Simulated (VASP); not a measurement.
# Settings for I: density of states

I, Cmce (no. 64), 4 atoms in the cell. AM05; PAW potentials I (PBE set). VASP 6.6.1.

Wanted: density of states by 0.5 eV bins within 4 %; centre of the states within 12 eV below the valence top within 0.01 eV.

What the run is for: density of states; Accuracy asked: tight; k mesh of the density: 6 × 6 × 3.

POSCAR:
```
I
1.0
    3.6350350000     -2.3950200000      0.0000000000
    3.6350350000      2.3950200000      0.0000000000
    0.0000000000      0.0000000000      9.7934400000
I
4
Direct
    0.6493000000      0.3507000000      0.3844000000
    0.1493000000      0.8507000000      0.1156000000
    0.3507000000      0.6493000000      0.6156000000
    0.8507000000      0.1493000000      0.8844000000
```

The series start from Plane-wave cutoff (eV): 200; k-point mesh: 9 × 9 × 4; Energy points (NEDOS): 2001; Occupations for the DOS: ISMEAR=-5; Electronic threshold (eV): 1e-6; Precision mode (PREC): Accurate. Each series keeps the choices made before it, and each single choice may use up half of a tolerance.

## Plane-wave cutoff (eV)

| Plane-wave cutoff (eV) | Density of states by 0.5 eV bins, largest deviation against the largest value | Centre of the states within 12 eV below the valence top (eV) | Time (s) |
|---|---|---|---|
| 140 | 3 % | -3.502 | 21 |
| 180 | 0.65 % | -3.494 | 30 |
| 200 | 0.52 % | -3.492 | 32 |
| 230 | 0.23 % | -3.490 | 33 |
| 280 | 0.052 % | -3.489 | 40 |
| 350 | 0.012 % | -3.489 | 64 |
| 450 (reference) | 0 % | -3.489 | 107 |

Chosen: 180, the loosest value from which every tighter one stays within half of the tolerance.

## k-point mesh

| k-point mesh | Density of states by 0.5 eV bins, largest deviation against the largest value | Centre of the states within 12 eV below the valence top (eV) | Time (s) |
|---|---|---|---|
| 4 × 4 × 2 | 21 % | -3.521 | 17 |
| 5 × 5 × 2 | 19 % | -3.487 | 19 |
| 6 × 6 × 3 | 7.8 % | -3.490 | 19 |
| 8 × 8 × 3 | 6.5 % | -3.498 | 23 |
| 9 × 9 × 4 | 4.9 % | -3.494 | 30 |
| 11 × 11 × 5 | 1.9 % | -3.495 | 35 |
| 14 × 14 × 6 | 4.2 % | -3.515 | 57 |
| 16 × 16 × 7 (reference) | 0 % | -3.502 | 71 |

Chosen: 16 × 16 × 7; the next looser run already misses, so convergence isn't shown beyond this value.

## Energy points (NEDOS)

| Energy points (NEDOS) | Density of states by 0.5 eV bins, largest deviation against the largest value | Centre of the states within 12 eV below the valence top (eV) | Time (s) |
|---|---|---|---|
| 301 | 11 % | -3.699 | 69 |
| 501 | 4.2 % | -3.649 | 68 |
| 1001 | 0.93 % | -3.551 | 67 |
| 2001 | 0.63 % | -3.502 | 71 |
| 4001 (reference) | 0 % | -3.494 | 68 |

Chosen: 4001; the next looser run already misses, so convergence isn't shown beyond this value.

## Occupations for the DOS

| Occupations for the DOS | Density of states by 0.5 eV bins, largest deviation against the largest value | Centre of the states within 12 eV below the valence top (eV) | Time (s) |
|---|---|---|---|
| ISMEAR=-5 | 0 % | -3.494 | 68 |
| ISMEAR=-4 | 0 % | -3.494 | 69 |
| ISMEAR=0 SIGMA=0.05 | 1.8 % | -3.497 | 72 |
| ISMEAR=0 SIGMA=0.1 | 2.8 % | -3.504 | 76 |
| ISMEAR=-15 SIGMA=0.025 | 0 % | -3.494 | 74 |

Chosen: ISMEAR=-5; no other choice that stays within half of the tolerance saves 30 % of the time.

## Electronic threshold (eV)

| Electronic threshold (eV) | Density of states by 0.5 eV bins, largest deviation against the largest value | Centre of the states within 12 eV below the valence top (eV) | Time (s) |
|---|---|---|---|
| 0.001 | 0.12 % | -3.496 | 55 |
| 0.0001 | 0.11 % | -3.494 | 56 |
| 1e-5 | 0.098 % | -3.494 | 64 |
| 1e-6 (reference) | 0 % | -3.494 | 68 |

Chosen: 0.001.

## Precision mode (PREC)

| Precision mode (PREC) | Density of states by 0.5 eV bins, largest deviation against the largest value | Centre of the states within 12 eV below the valence top (eV) | Time (s) |
|---|---|---|---|
| Normal | 0.11 % | -3.498 | 30 |
| Accurate (reference) | 0 % | -3.496 | 55 |

Chosen: Normal.

## All choices together

| Input | Density of states by 0.5 eV bins, largest deviation against the largest value | Centre of the states within 12 eV below the valence top (eV) | Time (s) |
|---|---|---|---|
| defaults for smearing, thresholds and mesh (naive) | 24 % | -3.537 | 15 |
| chosen settings | 0.66 % | -3.498 | 30 |
| reference settings throughout | 0 % | -3.497 | 266 |

The chosen settings stay within the tolerance of the reference run, but the reference itself isn't shown to be converged in: k-point mesh, Energy points (NEDOS).

## The input

INCAR.step1:
```
SYSTEM = I
GGA      = AM             ! functional
ISMEAR   = 0              ! smearing method
SIGMA    = 0.03           ! smearing width, eV
LWAVE    = .False.        ! write WAVECAR
LCHARG   = .True.         ! write CHGCAR
NBANDS   = 34             ! bands
PREC     = Normal         ! precision mode
LASPH    = .True.         ! aspherical terms in the spheres
LREAL    = .False.        ! projectors in reciprocal space
ALGO     = Normal         ! electronic algorithm
EDIFF    = 0.001          ! SCF threshold, eV
NELM     = 120            ! most SCF steps
GGA_COMPAT= .False.      
ENCUT    = 180            ! plane-wave cutoff, eV
EFERMI   = MIDGAP       
KPAR     = 2             
```

INCAR.step2, as INCAR.step1 but for:
```
- ISMEAR = 0
- SIGMA = 0.03
- LCHARG = .True.
+ ISMEAR = -5
+ LCHARG = .False.
+ NEDOS = 4001
+ LORBIT = 11
+ EMIN = -13.8692
+ EMAX = 11.1308
+ ICHARG = 11
```

KPOINTS.step1:
```
k-points
0
Gamma
  6 6 3
```

KPOINTS.step2:
```
Automatic mesh
0
Gamma
  16 16 7
  0 0 0
```

Commands (each step's output is kept before the next begins):
```
cat potpaw_PBE.64/I/POTCAR > POTCAR
cp INCAR.step1 INCAR
cp KPOINTS.step1 KPOINTS
mpirun -np 2 vasp_std > vasp.out
cp INCAR.step2 INCAR
cp KPOINTS.step2 KPOINTS
mpirun -np 2 vasp_std > vasp.out
```

The chosen input took VASP 6.6.1 30 s on 2 cores (Intel Xeon Platinum 8375C @ 2.90GHz (Ice Lake)), a shared host.

## An input that fails: broad smearing on a coarse energy grid

It runs to its end, but against the starting run it is off by 33 % in the density of states by 0.5 ev bins, 0.126 eV in the centre of the states within 12 ev below the valence top.

Changed tags against the starting input:
```
(step 2)
- ISMEAR = -5
- NELM = 120
- NEDOS = 2001
+ ISMEAR = 0
+ NELM = 65
+ NEDOS = 301
+ SIGMA = 0.5
```
